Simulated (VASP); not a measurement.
# SiBi with LDA: from relaxation to properties, part 3 of 4

What structure does SiBi take at this level, and what are its properties? The cell is invented: it takes the structure of COD entry 9008612, CeN (space group 225 there), with all of its atoms replaced by other elements, volume scaled by an estimate. It may not be a known or stable phase. Left out of this account: 1 further run (elastic: elastic constants of a metal on too coarse a mesh).

VASP 6.6.1, plane waves and PAW; the level of theory is named at each step.

Still holding for the runs below: This run has no spin polarisation. Its electron count is odd, so without a moment it is a metal by construction.

So far. Step 4 (Second relaxation): It ends with forces that vanish by symmetry and a pressure of 0.01 GPa. Step 5 (Single point with fields (LDA)): In this run the pressure is 0.09 GPa, small enough to go on. The relaxed cell has a = 5.756 Å (conventional setting).

### 6. Band structure (LDA)

Level of this step: LDA; plane waves and PAW (Bi_d, Si); invented cell (VASP).

The mesh alone shows little of the dispersion and can miss band extrema, so KPOINTS_OPT adds a path through the symmetry points after the self-consistent cycle.

File INCAR:

```
SYSTEM = SiBi
PREC = Accurate
ENCUT = 400
EDIFF = 1E-06
NELM = 100
ISMEAR = -1
SIGMA = 0.05
LREAL = .FALSE.
ALGO = Normal
GGA = CA
LORBIT = 11
LWAVE = .FALSE.
LCHARG = .FALSE.
```

File POSCAR:

```
SiBi
1.0
    0.0000000000      2.8777871186      2.8777871186
    2.8777871186      0.0000000000      2.8777871186
    2.8777871186      2.8777871186      0.0000000000
Bi Si
1 1
Direct
    0.5000000000      0.5000000000      0.5000000000
    0.0000000000      0.0000000000      0.0000000000
```

File KPOINTS:

```
Automatic mesh
0
Gamma
7 7 7
0 0 0
```

File KPOINTS_OPT:

```
Line mode
16
Line-mode
Reciprocal
  0.00000000   0.00000000   0.00000000 GAMMA
  0.50000000   0.00000000   0.50000000 X

  0.50000000   0.00000000   0.50000000 X
  0.50000000   0.25000000   0.75000000 W

  0.50000000   0.25000000   0.75000000 W
  0.37500000   0.37500000   0.75000000 K

  0.37500000   0.37500000   0.75000000 K
  0.00000000   0.00000000   0.00000000 GAMMA

  0.00000000   0.00000000   0.00000000 GAMMA
  0.50000000   0.50000000   0.50000000 L

  0.50000000   0.50000000   0.50000000 L
  0.62500000   0.25000000   0.62500000 U

  0.62500000   0.25000000   0.62500000 U
  0.50000000   0.25000000   0.75000000 W

  0.50000000   0.25000000   0.75000000 W
  0.50000000   0.50000000   0.50000000 L

  0.50000000   0.50000000   0.50000000 L
  0.37500000   0.37500000   0.75000000 K

  0.62500000   0.25000000   0.62500000 U
  0.50000000   0.00000000   0.50000000 X
```

PAW data sets: Bi_d and Si (LDA family, release 64).

On the command line:

```bash
$ mpirun -np 1 vasp_std
```

What it wrote:

```text
[... set-up lines as in an earlier step ...]
 entering main loop
       N       E                     dE             d eps       ncg     rms          rms(c)
[... 12 cycles as in an earlier step ...]
   1 F= -.97683451E+01 E0= -.97655996E+01  d E =-.549097E-02
 Start KPOINTS_OPT (optional k-point list driver)
k-point batch [1-20\160]
       N       E                     dE             ncg
DAV:   1    -0.187953746769E+01   -0.73653E+04      525
DAV:   2    -0.245154500799E+04   -0.24497E+04      525
DAV:   3    -0.260040753444E+04   -0.14886E+03      695
DAV:   4    -0.260375730711E+04   -0.33498E+01      688
DAV:   5    -0.260387110821E+04   -0.11380E+00      704
DAV:   6    -0.260387846704E+04   -0.73588E-02      806
DAV:   7    -0.260387851261E+04   -0.45573E-04      699
DAV:   8    -0.260387851328E+04   -0.66847E-06      485
[...]
k-point batch [141-160\160]
       N       E                     dE             ncg
DAV:   1    -0.254513824918E+03   -0.11759E+05      528
DAV:   2    -0.259499660407E+04   -0.23405E+04      535
DAV:   3    -0.273307404755E+04   -0.13808E+03      695
DAV:   4    -0.273631214659E+04   -0.32381E+01      766
DAV:   5    -0.273635155975E+04   -0.39413E-01      670
DAV:   6    -0.273635450673E+04   -0.29470E-02      780
DAV:   7    -0.273635452109E+04   -0.14362E-04      670
DAV:   8    -0.273635452131E+04   -0.22522E-06      455
```

Elapsed: 26 s, on 1 MPI rank of Intel Xeon 6975P-C (Granite Rapids), shared host; peak memory 0.15 GiB.

Parts of OUTCAR (step 6):

```text
   NELECT =      19.0000    total number of electrons

 E-fermi :   7.7540

[... 20 parts as in an earlier step ...]

[... 2 further parts left out ...]
```

Spin-orbit coupling is off here; with elements this heavy it splits and shifts levels by tenths of an eV or more.

Electronic bands along the path, in eV, zero at the Fermi level; # counts the bands kept:

```tsv
point	#1	#2	#3	#4	#5
Γ	-2.62	-0.73	-0.73	-0.73	4.92
0.47 of the way	-5.13	-2.09	-2.09	-0.88	3.43
X	-5.86	-5.75	-3.21	-3.21	2.35
0.47 of the way	-6.57	-5.63	-3.74	-1.74	3.26
W	-7.23	-4.83	-4.83	1.34	1.53
0.47 of the way	-7.28	-5.18	-3.97	-0.23	3.06
K	-7.34	-5.32	-2.56	-1.92	4.33
0.47 of the way	-6.54	-3.03	0.34	0.90	0.99
Γ	-2.62	-0.73	-0.73	-0.73	4.92
0.53 of the way	-6.18	-0.59	-0.59	0.72	2.30
L	-8.66	0.01	0.01	0.61	0.61
0.47 of the way	-8.31	-3.00	-1.42	-0.69	2.49
U	-7.34	-5.32	-2.56	-1.92	4.33
0.47 of the way	-7.29	-5.21	-3.79	-0.47	3.30
W	-7.23	-4.83	-4.83	1.34	1.53
0.47 of the way	-8.06	-3.45	-3.11	1.00	1.07
L	-8.66	0.01	0.01	0.61	0.61
0.47 of the way	-8.31	-3.00	-1.42	-0.69	2.49
K	-7.34	-5.32	-2.56	-1.92	4.33
jump to U	-7.34	-5.32	-2.56	-1.92	4.33
0.47 of the way	-6.44	-5.71	-3.03	-2.68	2.99
X	-5.86	-5.75	-3.21	-3.21	2.35
```

Of the projections kept (Bi, Si), the largest for each band there; the rest of the weight can lie on other orbitals:

```tsv
point	#1	#2	#3	#4	#5
Γ	Si 0.54	Bi 0.58	Bi 0.58	Bi 0.58	Bi 0.67
X	Bi 0.68	Si 0.76	Bi 0.64	Bi 0.64	Bi 1.00
W	Si 0.83	Bi 0.68	Bi 0.68	Si 0.75	Bi 0.82
K	Si 0.78	Bi 0.68	Bi 0.66	Bi 0.53	Si 0.59
Γ	Si 0.54	Bi 0.58	Bi 0.58	Bi 0.58	Bi 0.67
L	Si 0.71	Bi 1.00	Bi 1.00	Si 0.83	Si 0.83
```

The electronic bands as a text plot (rows in eV, shown from -8.0 to 4.9 only):

```
    4.6 |*                       ***                         *
    4.1 |               **                    **
    3.6 |           *     *     *   *        *  *           * *
    3.0 | * ***    *   *             *                     *   *
    2.5 |      ****  *     *   *      *     *    *              *
    2.0 |  *          *     *                             *
    1.4 |  *                  *        *   *      ***    *
    0.9 | *           *      * *      *****          ***
    0.3 |            *       ** *   **    *      *     ***
   -0.2 |   *          *   **  *   *   *****            * *
   -0.7 |*          *       *   *******    **   *      * ***
   -1.3 | **            * **    *           **         * *  *
   -1.8 |   **     *     **    *           * ***      *    * *
   -2.3 |    **          *    *               *       *   * ***
   -2.9 |*     ** *     *    *   ***        *  *     *        **
   -3.4 | *      ***                            *          *    *
   -4.0 |  *   *    *  *   **   *   *        *      *
   -4.5 |            **                          * *        *
   -5.0 |   *   *    ******    *     *        * ***          *
   -5.6 |    **  ****         *                *              ***
   -6.1 |      ****                   *                        **
   -6.7 |          *         *
   -7.2 |           *****   *          *       ****          **
   -7.7 |                ***                 **    **       *
         Γ       X    W  K        Γ      L     U  W     L   K|U X
```

There is no gap at this level.

### 7. Density of states (LDA)

Here the states are counted by energy and projected on the atoms. The mesh is finer than in the run before.

INCAR: that of step 6 with these lines changed.

```diff
@@ -5,3 +5,3 @@
 NELM = 100
-ISMEAR = -1
+ISMEAR = -5
 SIGMA = 0.05
@@ -13 +13,2 @@
 LCHARG = .FALSE.
+NEDOS = 2001
```

POSCAR is that of step 6.

File KPOINTS:

```
Automatic mesh
0
Gamma
10 10 10
0 0 0
```

On the command line:

```bash
$ mpirun -np 1 vasp_std
```

What it wrote:

```text
[... set-up lines as in an earlier step ...]
 entering main loop
       N       E                     dE             d eps       ncg     rms          rms(c)
DAV:   1     0.119126385436E+03    0.11913E+03   -0.85290E+03  1232   0.128E+03
DAV:   2    -0.208184341816E+01   -0.12121E+03   -0.11911E+03  1252   0.337E+02
DAV:   3    -0.963865461041E+01   -0.75568E+01   -0.73867E+01  1577   0.911E+01
DAV:   4    -0.981900922856E+01   -0.18035E+00   -0.18057E+00  1593   0.153E+01
DAV:   5    -0.982358058940E+01   -0.45714E-02   -0.45805E-02  1633   0.208E+00    0.212E+00
DAV:   6    -0.977477203433E+01    0.48809E-01   -0.97633E-02  1487   0.342E+00    0.120E+00
DAV:   7    -0.976648630978E+01    0.82857E-02   -0.20980E-02  1572   0.140E+00    0.424E-01
DAV:   8    -0.976596353147E+01    0.52278E-03   -0.22279E-03  1539   0.463E-01    0.404E-02
DAV:   9    -0.976578774590E+01    0.17579E-03   -0.14928E-04  1530   0.109E-01    0.326E-02
DAV:  10    -0.976578243201E+01    0.53139E-05   -0.95726E-06  1502   0.428E-02    0.471E-03
DAV:  11    -0.976580780591E+01   -0.25374E-04   -0.20792E-06  1047   0.102E-02    0.361E-03
DAV:  12    -0.976580533964E+01    0.24663E-05   -0.22190E-07   776   0.722E-03    0.386E-04
DAV:  13    -0.976580390806E+01    0.14316E-05   -0.33636E-08   761   0.233E-03    0.331E-04
DAV:  14    -0.976580404072E+01   -0.13266E-06   -0.10578E-08   741   0.151E-03
   1 F= -.97658040E+01 E0= -.97658040E+01  d E =0.000000E+00
 -----------------------------------------------------------------------------
|                                                                             |
|           W    W    AA    RRRRR   N    N  II  N    N   GGGG   !!!           |
|           W    W   A  A   R    R  NN   N  II  NN   N  G    G  !!!           |
|           W    W  A    A  R    R  N N  N  II  N N  N  G       !!!           |
|           W WW W  AAAAAA  RRRRR   N  N N  II  N  N N  G  GGG   !            |
|           WW  WW  A    A  R   R   N   NN  II  N   NN  G    G                |
|           W    W  A    A  R    R  N    N  II  N    N   GGGG   !!!           |
|                                                                             |
|     Tetrahedron method does not include variations of the Fermi             |
|     occupations, so forces and stress will be inaccurate. We suggest        |
|     using a different smearing scheme ISMEAR = 1 or 2 for metals in         |
|     relaxations.                                                            |
|                                                                             |
 -----------------------------------------------------------------------------
```

The job ended after 10 s (1 MPI rank; peak memory 0.15 GiB).

OUTCAR, selected parts (step 7):

```text
   k-points           NKPTS =     47   k-points in BZ     NKDIM =     47   number of bands    NBANDS=     13

   NELECT =      19.0000    total number of electrons

 E-fermi :   7.6921

 k-point     1 :       0.0000    0.0000    0.0000
  band No.  band energies     occupation
    ...
      6      -5.7650      2.00000
      7       5.1280      2.00000
      8       7.0226      2.00000
      9       7.0226      2.00000
     10       7.0226      2.50143
     11      12.6779      0.00000
     12      12.6779      0.00000
     13      12.6779      0.00000

  Total        0.0112134      0.0112134      0.0112134      0.0000000     -0.0000000      0.0000000
  in kB        0.3769154      0.3769154      0.3769154      0.0000000     -0.0000000      0.0000000
  external PRESSURE =       0.3769154 kB  Pullay stress =       0.0000000 kB

 POSITION                                       TOTAL-FORCE (eV/Angst)
 -----------------------------------------------------------------------------------
      2.87779      2.87779      2.87779        -0.000000      0.000000      0.000000
      0.00000      0.00000      0.00000         0.000000     -0.000000     -0.000000
 -----------------------------------------------------------------------------------
    total drift:                                0.000000      0.000000      0.000000

  FREE ENERGIE OF THE ION-ELECTRON SYSTEM (eV)
  ---------------------------------------------------
  free  energy   TOTEN  =        -9.7658040407 eV

  energy  without entropy=       -9.7658040407  energy(sigma->0) =       -9.76580404

[... 6 parts as in an earlier step ...]

[... 10 further parts left out ...]
```

With tetrahedra the forces and stress of a metal are not exact derivatives of the energy.

Numbers from this step:

```yaml
scf_cycles: 14
irreducible_k_points: 47
free_energy_toten: -9.766 eV
fermi_energy: 7.692 eV
pressure: 0.03769 GPa
dos_at_the_fermi_level: 1.081 states/eV/cell
```

The density of states has structure finer than the step of the table below, so its rows give means over 0.5 eV, whole bins alone (the curve runs from -12.0 to 1.45 eV). Peaks (eV: height): total -11.28: 1.56, -10.76: 2.10, -7.64: 1.35, -3.04: 1.29; Bi p -7.64: 0.135, -4.36: 0.261, -3.04: 0.328, -0.67: 0.336; Si p -11.28: 0.0297, -4.36: 0.131, -0.67: 0.193, 0.36: 0.211; Si s -7.64: 0.454, 0.30: 0.076; Bi s -10.76: 1.48.

States under -12.0 eV and over 1.4 eV are left out. Density of states against energy, zero at the Fermi level; means over each step; values in states/eV/cell:

```tsv
energy (eV)	total	Bi p	Si p	Si s	Bi s
-11.5	0.964	0.00672	0.0158	0.0370	0.585
-11.0	1.54	0.00528	0.0223	0.0300	1.04
-10.5	0.263	2.8e-4	0.00302	0.00263	0.188
-10.0	0	0	0	0	0
-9.5	0	0	0	0	0
-9.0	0	0	0	0	0
-8.5	0.116	0.0140	4.3e-4	0.0366	0.00292
-8.0	0.582	0.0652	0.00339	0.186	0.0224
-7.5	1.12	0.110	0.00767	0.373	0.0607
-7.0	0.801	0.0746	0.00836	0.258	0.0759
-6.5	0.572	0.0530	0.00810	0.174	0.0793
-6.0	0.356	0.0350	0.00629	0.101	0.0633
-5.5	0.309	0.0441	0.0167	0.0600	0.0393
-5.0	0.502	0.0989	0.0458	0.0454	0.0291
-4.5	0.618	0.135	0.0658	0.0333	0.0217
-4.0	0.738	0.169	0.0846	0.0287	0.0189
-3.5	0.909	0.218	0.113	0.0256	0.0166
-3.0	1.17	0.296	0.158	0.0211	0.0135
-2.5	1.18	0.299	0.163	0.0247	0.0143
-2.0	1.14	0.288	0.162	0.0286	0.0167
-1.5	1.13	0.287	0.162	0.0341	0.0202
-1.0	1.13	0.288	0.166	0.0389	0.0232
-0.5	1.12	0.290	0.160	0.0428	0.0250
0.0	1.11	0.232	0.169	0.0605	0.0330
0.5	1.03	0.165	0.182	0.0622	0.0438
1.0	0.422	0.0498	0.0913	0.0216	0.0269
```

The finer mesh and the other smearing move the Fermi level by -0.06 eV from the 7×7×7 run, one measure of the sampling error in the zero of the bands above. Of the states within 0.3 eV of the Fermi level, the largest shares in the PAW spheres are Bi p 21 %, Si p 15 % and Si s 5 %. The rest lies in smaller channels or between the spheres.

### 8. Optical spectrum (LDA)

LOPTICS sums transitions from filled to empty bands. NBANDS is raised for it.

INCAR: that of step 7 with these lines changed.

```diff
@@ -5,3 +5,3 @@
 NELM = 100
-ISMEAR = -5
+ISMEAR = -1
 SIGMA = 0.05
@@ -13,2 +13,5 @@
 LCHARG = .FALSE.
-NEDOS = 2001
+LOPTICS = .TRUE.
+NEDOS = 1500
+CSHIFT = 0.1
+NBANDS = 25
```

POSCAR is that of step 7.

KPOINTS is that of step 7.

On the command line:

```bash
$ mpirun -np 1 vasp_std
```

What it wrote:

```text
[... set-up lines as in an earlier step ...]
 entering main loop
       N       E                     dE             d eps       ncg     rms          rms(c)
DAV:   1     0.145372780514E+03    0.14537E+03   -0.73336E+03  2415   0.673E+02
DAV:   2     0.222407582873E+01   -0.14315E+03   -0.13561E+03  2479   0.239E+02
DAV:   3    -0.954448837811E+01   -0.11769E+02   -0.11665E+02  2965   0.650E+01
DAV:   4    -0.982588013386E+01   -0.28139E+00   -0.28117E+00  2894   0.102E+01
DAV:   5    -0.983495231088E+01   -0.90722E-02   -0.90711E-02  3226   0.184E+00    0.213E+00
DAV:   6    -0.978327017373E+01    0.51682E-01   -0.67264E-02  3467   0.189E+00    0.121E+00
DAV:   7    -0.977584512346E+01    0.74251E-02   -0.19715E-02  3444   0.763E-01    0.425E-01
DAV:   8    -0.977461912918E+01    0.12260E-02   -0.20520E-03  3181   0.311E-01    0.427E-02
DAV:   9    -0.977461099034E+01    0.81388E-05   -0.13489E-04  3323   0.767E-02    0.329E-02
DAV:  10    -0.977461165160E+01   -0.66126E-06   -0.10756E-05  3022   0.212E-02    0.520E-03
DAV:  11    -0.977461143512E+01    0.21648E-06   -0.14687E-06  2211   0.887E-03
   1 F= -.97746114E+01 E0= -.97712770E+01  d E =-.666884E-02
 optical routines
 imaginary and real dielectric function
 recalculating local potential from charge density
 direction            1
 direction            2
 direction            3
```

Wall time 16 s (1 MPI rank); peak memory 0.19 GiB.

From OUTCAR (step 8):

```text
   k-points           NKPTS =     47   k-points in BZ     NKDIM =     47   number of bands    NBANDS=     25

   NELECT =      19.0000    total number of electrons

 E-fermi :   7.7274

 k-point     1 :       0.0000    0.0000    0.0000
  band No.  band energies     occupation
    ...
      6      -5.7740      2.00000
      7       5.1389      2.00000
      8       7.0268      2.00000
      9       7.0268      2.00000
     10       7.0268      2.00000
     11      12.6765      0.00000
     12      12.6765      0.00000
     13      12.6765      0.00000
     14      13.2197      0.00000
     15      13.2197      0.00000
    ...

  Total        0.1114269      0.1114269      0.1114269      0.0000000      0.0000000     -0.0000000
  in kB        3.7453700      3.7453700      3.7453700      0.0000000      0.0000000     -0.0000000
  external PRESSURE =       3.7453700 kB  Pullay stress =       0.0000000 kB

 POSITION                                       TOTAL-FORCE (eV/Angst)
 -----------------------------------------------------------------------------------
      2.87779      2.87779      2.87779        -0.000000      0.000000     -0.000000
      0.00000      0.00000      0.00000         0.000000     -0.000000      0.000000
 -----------------------------------------------------------------------------------
    total drift:                                0.000000      0.000000      0.000000

  FREE ENERGIE OF THE ION-ELECTRON SYSTEM (eV)
  ---------------------------------------------------
  free  energy   TOTEN  =        -9.7746114351 eV

  energy  without entropy=       -9.7679425932  energy(sigma->0) =       -9.77127701

 plasma frequency squared (from intraband transitions) (eV^2)
  --------------------------------------------------------------------------------------
      69.123       0.000       0.000
       0.000      69.123      -0.000
       0.000       0.000      69.123

[... 7 parts as in an earlier step ...]

[... 9 further parts left out ...]
```

These are independent-particle spectra without excitons or local fields, and fine structure depends on the mesh and on CSHIFT. The intraband (Drude) part is not in this spectrum.

This step gave:

* SCF cycles: 11
* bands: 25
* free energy (TOTEN): -9.775 eV
* energy at zero smearing: -9.771 eV
* Fermi energy: 7.727 eV
* pressure: 0.3745 GPa

The imaginary dielectric function, xx has structure finer than the step of the table below, so its rows give means over 1 eV, whole bins alone (the curve runs from 0 to 25.0 eV). Peaks (eV: height): 0.7: 211.

Table of imaginary dielectric function, xx by photon energy; means over each step:

```tsv
photon energy (eV)	imaginary dielectric function, xx
1	92.3
2	5.61
3	3.03
4	1.66
5	5.02
6	5.82
7	2.76
8	1.80
9	1.09
10	0.631
11	0.485
12	0.484
13	0.417
14	0.328
15	0.289
16	0.231
17	0.195
18	0.199
19	0.116
20	0.0762
21	0.0694
22	0.0765
23	0.192
24	0.172
```

The real dielectric function, xx by photon energy:

```tsv
photon energy (eV)	real dielectric function, xx
0	111
1	-40.3
2	-14.9
3	-2.21
4	-0.982
5	4.09
6	-2.77
7	-1.92
8	-1.64
9	-0.990
10	-0.602
11	-0.467
12	-0.0963
13	0.122
14	0.137
15	0.239
16	0.453
17	0.444
18	0.484
19	0.519
20	0.626
21	0.727
22	0.803
23	0.830
24	0.850
```

At these settings, which differ from those of the relaxation, the cell is under a pressure of 0.4 GPa.

(Continued in part 4 of 4.)

[Lines on the potential files, build, host, timing and source positions are cut from VASP's logs without a mark.]

[Logs are printed without paths, hosts, clocks, repeated set-up lines and the standing remarks that a program may print on its own settings, such as how far it seeks lower states.]

[Hosts, paths, dates, database ids (printed as entryN), source tags and the programs' standing remarks are cut or masked in the printed files.]

[A measured line is paired with the nearest computed mode of its activity, which favours agreement.]

[In band tables of VASP the shares of atoms and orbitals are scaled to a sum of 1 inside the atoms' spheres.]
